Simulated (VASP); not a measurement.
# LaTl (Pm-3m) in VASP: a series of runs

Runs on LaTl. Level: PBEsol. Tasks: single point.

Everything below comes from runs of VASP 6.6.1. Logs are shortened: lines on timing, memory, paths and dates and some standing lists are left out, and cuts for length are marked.

**1. The undisturbed crystal**

It takes space group Pm-3m (No. 221, cubic). The conventional cell has a = 3.936 Å, b = 3.936 Å, c = 3.936 Å, α = 90.00°, β = 90.00°, γ = 90.00°. La (site symmetry m-3m) has 8 Tl at 3.41 Å as nearest neighbours. Tl (site symmetry m-3m) is surrounded by 8 La at 3.41 Å.

**2. Single point, PBEsol (volume scaled by 1.04)**

File INCAR:

```
ALGO = Normal
EDIFF = 1E-6
ENCUT = 520
GGA = PS
ISIF = 2
ISMEAR = -1
LASPH = True
LCHARG = False
LREAL = False
LWAVE = False
NBANDS = 19
NELM = 60
PREC = Accurate
SIGMA = 0.05
```

File KPOINTS:

```
k-points
0
Gamma
  10 10 10
```

File POSCAR:

```
LaTl
1.0
    3.9877954134      0.0000000000      0.0000000000
    0.0000000000      3.9877954134      0.0000000000
    0.0000000000      0.0000000000      3.9877954134
La Tl
1 1
Direct
    0.0000000000      0.0000000000      0.0000000000
    0.5000000000      0.5000000000      0.5000000000
```

Potentials or basis: VASP PAW PBE potentials, release 64 (La, Tl_d).

Run with:

```sh
cat potpaw_PBE.64/La/POTCAR potpaw_PBE.64/Tl_d/POTCAR > POTCAR
mpirun -np 1 vasp_std > vasp.out
```

OUTCAR:

```text
EDIFF = 1E-6
   ENCUT = 520
   GGA = PS
   ISIF = 2
   ISMEAR = -1
   LASPH = True
   LREAL = False
   NELM = 60
   PREC = Accurate

 ion  position               nearest neighbor table
   1  0.000  0.000  0.000-   2 3.45   2 3.45   2 3.45   2 3.45   2 3.45   2 3.45   2 3.45   2 3.45

   2  0.500  0.500  0.500-   1 3.45   1 3.45   1 3.45   1 3.45   1 3.45   1 3.45   1 3.45   1 3.45

  LATTYP: Found a simple cubic cell.
 ALAT       =     3.9877954134

  Lattice vectors:

 A1 = (   3.9877954134,   0.0000000000,   0.0000000000)
 A2 = (   0.0000000000,   3.9877954134,   0.0000000000)
 A3 = (   0.0000000000,   0.0000000000,   3.9877954134)

Analysis of symmetry for initial positions (statically):
=====================================================================
 Subroutine PRICEL returns:
 Original cell was already a primitive cell.

 Routine SETGRP: Setting up the symmetry group for a
 simple cubic supercell.

 Subroutine GETGRP returns: Found 48 space group operations
 (whereof 48 operations were pure point group operations)
 out of a pool of 48 trial point group operations.

The static configuration has the point symmetry O_h .

Analysis of symmetry for dynamics (positions and initial velocities):
=====================================================================
 Subroutine PRICEL returns:
 Original cell was already a primitive cell.

 Routine SETGRP: Setting up the symmetry group for a
 simple cubic supercell.

 Subroutine GETGRP returns: Found 48 space group operations
 (whereof 48 operations were pure point group operations)
 out of a pool of 48 trial point group operations.

The dynamic configuration has the point symmetry O_h .

 Subroutine INISYM returns: Found 48 space group operations
 (whereof 48 operations are pure point group operations),
 and found     1 'primitive' translations

----------------------------------------------------------------------------------------

                                     Primitive cell

  volume of cell :      63.4160

  direct lattice vectors                    reciprocal lattice vectors
     3.987795413  0.000000000  0.000000000     0.250765121  0.000000000  0.000000000
     0.000000000  3.987795413  0.000000000     0.000000000  0.250765121  0.000000000
     0.000000000  0.000000000  3.987795413     0.000000000  0.000000000  0.250765121

  length of vectors
     3.987795413  3.987795413  3.987795413     0.250765121  0.250765121  0.250765121

  position of ions in fractional coordinates (direct lattice)
     0.000000000  0.000000000  0.000000000
     0.500000000  0.500000000  0.500000000

  ion indices of the primitive-cell ions
   primitive index   ion index
                 1           1
                 2           2

----------------------------------------------------------------------------------------

 KPOINTS: k-points

Automatic generation of k-mesh.
 Grid dimensions read from file:
 generate k-points for:   10   10   10

 Generating k-lattice:

  Cartesian coordinates                     Fractional coordinates (reciprocal lattice)
     0.025076512  0.000000000  0.000000000     0.100000000  0.000000000  0.000000000
     0.000000000  0.025076512  0.000000000     0.000000000  0.100000000  0.000000000
     0.000000000  0.000000000  0.025076512     0.000000000  0.000000000  0.100000000

  Length of vectors
     0.025076512  0.025076512  0.025076512

  Shift w.r.t. Gamma in fractional coordinates (k-lattice)
     0.000000000  0.000000000  0.000000000

 Subroutine IBZKPT returns following result:
 ===========================================

 Found     56 irreducible k-points:

 Following reciprocal coordinates:
            Coordinates               Weight
  0.000000  0.000000  0.000000      1.000000
  0.100000  0.000000  0.000000      6.000000
  0.200000  0.000000  0.000000      6.000000
  0.300000  0.000000  0.000000      6.000000
  0.400000  0.000000  0.000000      6.000000
  0.500000  0.000000  0.000000      3.000000
[... 16 lines left out ...]
  0.200000  0.100000  0.100000     24.000000
  0.300000  0.100000  0.100000     24.000000
 [... further k-points ...]
   k-points           NKPTS =     56   k-points in BZ     NKDIM =     56   number of bands    NBANDS=     19
   number of dos      NEDOS =    301   number of ions     NIONS =      2
   total plane-waves  NPLWV =  27000
   dimension x,y,z NGX =    30 NGY =   30 NGZ =   30
   dimension x,y,z NGXF=    60 NGYF=   60 NGZF=   60
   ions per type =               1   1
   NGX,Y,Z   is equivalent  to a cutoff of  12.51, 12.51, 12.51 a.u.
   NGXF,Y,Z  is equivalent  to a cutoff of  25.01, 25.01, 25.01 a.u.
 SYSTEM =  unknown system
   PREC   = accura    normal or accurate (medium, high low for compatibility)
   ISTART =      0    job   : 0-new  1-cont  2-samecut
   ICHARG =      2    charge: 1-file 2-atom 10-const
   ISPIN  =      1    spin polarized calculation?
   LNONCOLLINEAR =      F non collinear calculations
   LSORBIT =      F    spin-orbit coupling
   LASPH  =      T    aspherical Exc in radial PAW
   ENCUT  =  520.0 eV  38.22 Ry    6.18 a.u.   7.41  7.41  7.41*2*pi/ulx,y,z
   NELM   =     60;   NELMIN=  2; NELMDL= -5     # of ELM steps
   EDIFF  = 0.1E-05   stopping-criterion for ELM
   LREAL  =      F    real-space projection
   EDIFFG = 0.1E-04   stopping-criterion for IOM
   NSW    =      0    number of steps for IOM
   IBRION =     -1    ionic relax: 0-MD 1-quasi-New 2-CG
   NFREE  =      0    steps in history (QN), initial steepest desc. (CG)
   ISIF   =      2    stress and relaxation
   ISYM   =      2    0-nonsym 1-usesym 2-fastsym
   POTIM  = 0.5000    time-step for ionic-motion
   TEBEG  =    0.0;   TEEND  =   0.0 temperature during run
   PSTRESS=    0.0 pullay stress
   NELECT =      24.0000    total number of electrons
   NUPDOWN=      -1.0000    fix difference up-down
   EMIN   =  10.00;   EMAX   =-10.00  energy-range for DOS
   EFERMI =   0.00;   METHOD = LEGACY
   ISMEAR =    -1;   SIGMA  =   0.05  broadening in eV -4-tet -1-fermi 0-gaus
   EFERMI_NEDOS =   21; number of points for ismear=-14 and -15
   IALGO  =     38    algorithm
   IMIX   =      4    mixing-type and parameters
     AMIX     =   0.40;   BMIX     =  1.00
     AMIX_MAG =   1.60;   BMIX_MAG =  1.00
  volume/ion in A,a.u.               =      31.71       213.98
  Fermi-wavevector in a.u.,A,eV,Ry     =   1.184165  2.237748 19.078739  1.402248
  Thomas-Fermi vector in A             =   2.320385
   LORBIT       =      0    0 simple, 1 ext, 2 COOP (PROOUT), +10 PAW based schemes
   GGA     = PS    functional components
   LHFCALC =     F    Hartree Fock is set to
   AEXX    =    0.0000 exact exchange contribution
   IVDW    =     0    specifies the selected vdW correction
   LEPSILON=     F    determine dielectric tensor
   LRPA    =     F    only Hartree local field effects (RPA)
 non-spin polarized calculation
  energy-cutoff  :      520.00
  volume of cell :       63.42
 maximum number of plane-waves:      1743
 NGX is ok and might be reduce to    30
   NGX = 15   NGY = 15   NGZ = 15

 number of electron      24.0000005 magnetization

 Free energy of the ion-electron system (eV)
  ---------------------------------------------------
  ext. energy  EPLUGINS =         0.00000000
  ---------------------------------------------------
  free energy    TOTEN  =        -8.88647557 eV

  energy without entropy =       -8.87398423  energy(sigma->0) =       -8.88022990

 E-fermi :   7.5316     XC(G=0): -10.1462

 val. band max:        7.5299124739   @ k =   0.4000   0.2000   0.0000
 cond. band min:       7.5503074856   @ k =   0.4000   0.1000   0.1000
 fundamental gap:      0.0203950117
 Fermi energy:         7.5316311919

 k-point     1 :       0.0000    0.0000    0.0000
  band No.  band energies     occupation
      1     -25.5085      2.00000
      2      -8.9965      2.00000
      3      -8.9965      2.00000
      4      -8.9965      2.00000
      5      -3.7801      2.00000
      6      -3.7801      2.00000
[... 11 lines left out ...]
     18       9.1886      0.00000
     19       9.3650      0.00000

 k-point     2 :       0.1000    0.0000    0.0000
  band No.  band energies     occupation
      1     -25.5053      2.00000
      2      -9.0505      2.00000
      3      -8.9940      2.00000
      4      -8.9940      2.00000
      5      -3.7777      2.00000
      6      -3.7606      2.00000
[... 11 lines left out ...]
     18       9.1944      0.00000
     19       9.3641      0.00000

 k-point     3 :       0.2000    0.0000    0.0000
  band No.  band energies     occupation
      1     -25.4970      2.00000
      2      -9.1878      2.00000
      3      -8.9876      2.00000
      4      -8.9876      2.00000
      5      -3.7715      2.00000
      6      -3.7096      2.00000
[... 11 lines left out ...]
     18       9.2127      0.00000
     19       9.3618      0.00000

 k-point     4 :       0.3000    0.0000    0.0000
  band No.  band energies     occupation
      1     -25.4866      2.00000
      2      -9.3497      2.00000
      3      -8.9797      2.00000
      4      -8.9797      2.00000
      5      -3.7638      2.00000
      6      -3.6483      2.00000
[... 11 lines left out ...]
     18       9.2381      0.00000
     19       9.3590      0.00000

 k-point     5 :       0.4000    0.0000    0.0000
  band No.  band energies     occupation
      1     -25.4781      2.00000
      2      -9.4752      2.00000
      3      -8.9732      2.00000
      4      -8.9732      2.00000
      5      -3.7576      2.00000
      6      -3.6455      2.00000
[... 11 lines left out ...]
     18       9.2586      0.00000
     19       9.3570      0.00000

 k-point     6 :       0.5000    0.0000    0.0000
  band No.  band energies     occupation
      1     -25.4749      2.00000
      2      -9.5220      2.00000
      3      -8.9708      2.00000
      4      -8.9708      2.00000
      5      -3.7552      2.00000
      6      -3.6444      2.00000
[... 11 lines left out ...]
     18       9.2659      0.00000
     19       9.3567      0.00000

 k-point     7 :       0.1000    0.1000    0.0000
  band No.  band energies     occupation
      1     -25.5022      2.00000
      2      -9.0561      2.00000
      3      -9.0380      2.00000
      4      -8.9912      2.00000
      5      -3.7672      2.00000
      6      -3.7499      2.00000
[... 11 lines left out ...]
     18       9.2000      0.00000
     19       9.3630      0.00000

 k-point     8 :       0.2000    0.1000    0.0000
  band No.  band energies     occupation
      1     -25.4938      2.00000
      2      -9.1832      2.00000
      3      -9.0365      2.00000
      4      -8.9838      2.00000
      5      -3.7588      2.00000
      6      -3.7030      2.00000
[... 256 lines left out ...]
 k-point    20 :       0.5000    0.4000    0.0000
  band No.  band energies     occupation
      1     -25.4468      2.00000
      2      -9.4136      2.00000
      3      -9.3626      2.00000
      4      -8.9104      2.00000
      5      -3.7706      2.00000
      6      -3.7154      2.00000
[... 11 lines left out ...]
     18       9.4771      0.00000
     19       9.4806      0.00000

 k-point    21 :       0.5000    0.5000    0.0000
  band No.  band energies     occupation
      1     -25.4439      2.00000
      2      -9.4019      2.00000
      3      -9.4019      2.00000
      4      -8.9040      2.00000
      5      -3.7826      2.00000
      6      -3.7228      2.00000
[... 11 lines left out ...]
     18       9.4883      0.00000
     19       9.4941      0.00000

 k-point    22 :       0.1000    0.1000    0.1000
  band No.  band energies     occupation
      1     -25.4990      2.00000
      2      -9.0591      2.00000
      3      -9.0354      2.00000
      4      -9.0354      2.00000
      5      -3.7483      2.00000
      6      -3.7483      2.00000
[... 11 lines left out ...]
     18       9.2119      0.00000
     19       9.3604      0.00000

 k-point    23 :       0.2000    0.1000    0.1000
  band No.  band energies     occupation
      1     -25.4908      2.00000
      2      -9.1781      2.00000
      3      -9.0363      2.00000
      4      -9.0286      2.00000
      5      -3.7441      2.00000
      6      -3.6994      2.00000
[... 11 lines left out ...]
     18       9.2310      0.00000
     19       9.3555      0.00000

 k-point    24 :       0.3000    0.1000    0.1000
  band No.  band energies     occupation
      1     -25.4805      2.00000
      2      -9.3338      2.00000
      3      -9.0220      2.00000
      4      -9.0202      2.00000
      5      -3.7386      2.00000
      6      -3.6783      2.00000
[... 11 lines left out ...]
     18       9.2580      0.00000
     19       9.3573      0.00000

 [... further k-points ...]
[... 5 lines left out ...]
  --------------------------------------------------------------------------------------
  -------------------------------------------------------------------------------------
  Total       -1.0267173     -1.0267173     -1.0267173     -0.0000000      0.0000000     -0.0000000
  in kB      -25.9395741    -25.9395741    -25.9395741     -0.0000000      0.0000000     -0.0000000
  external PRESSURE =     -25.9395741 kB  Pullay stress =       0.0000000 kB

 VOLUME and BASIS-vectors are now :
 -----------------------------------------------------------------------------
  energy-cutoff  :      520.00
  volume of cell :       63.42
      direct lattice vectors                 reciprocal lattice vectors
     3.987795413  0.000000000  0.000000000     0.250765121  0.000000000  0.000000000
     0.000000000  3.987795413  0.000000000     0.000000000  0.250765121  0.000000000
     0.000000000  0.000000000  3.987795413     0.000000000  0.000000000  0.250765121

 POSITION                                       TOTAL-FORCE (eV/Angst)
 -----------------------------------------------------------------------------------
      0.00000      0.00000      0.00000         0.000000      0.000000      0.000000
      1.99390      1.99390      1.99390         0.000000      0.000000      0.000000
 -----------------------------------------------------------------------------------
    total drift:                                0.000000      0.000000      0.000000

  FREE ENERGIE OF THE ION-ELECTRON SYSTEM (eV)
  ---------------------------------------------------
  free  energy   TOTEN  =        -8.8864755722 eV

  energy  without entropy=       -8.8739842334  energy(sigma->0) =       -8.88022990
```

Wall time 56 s (1 thread of Intel Xeon Platinum 8375C at 2.90GHz (Ice Lake), shared host); peak memory 0.23 GiB.

What came out:

```yaml
Free_energy: -8.8865 eV
Pressure: -2.6 GPa
Band_gap_on_the_k_mesh: none (metal or under the smearing width)
```

Caveat: the PAW data sets were made with another functional, which shifts forces and pressure a little. The run has no spin-orbit coupling, so splittings on La, Tl are missing.

(Continued in part 2 of 2.)
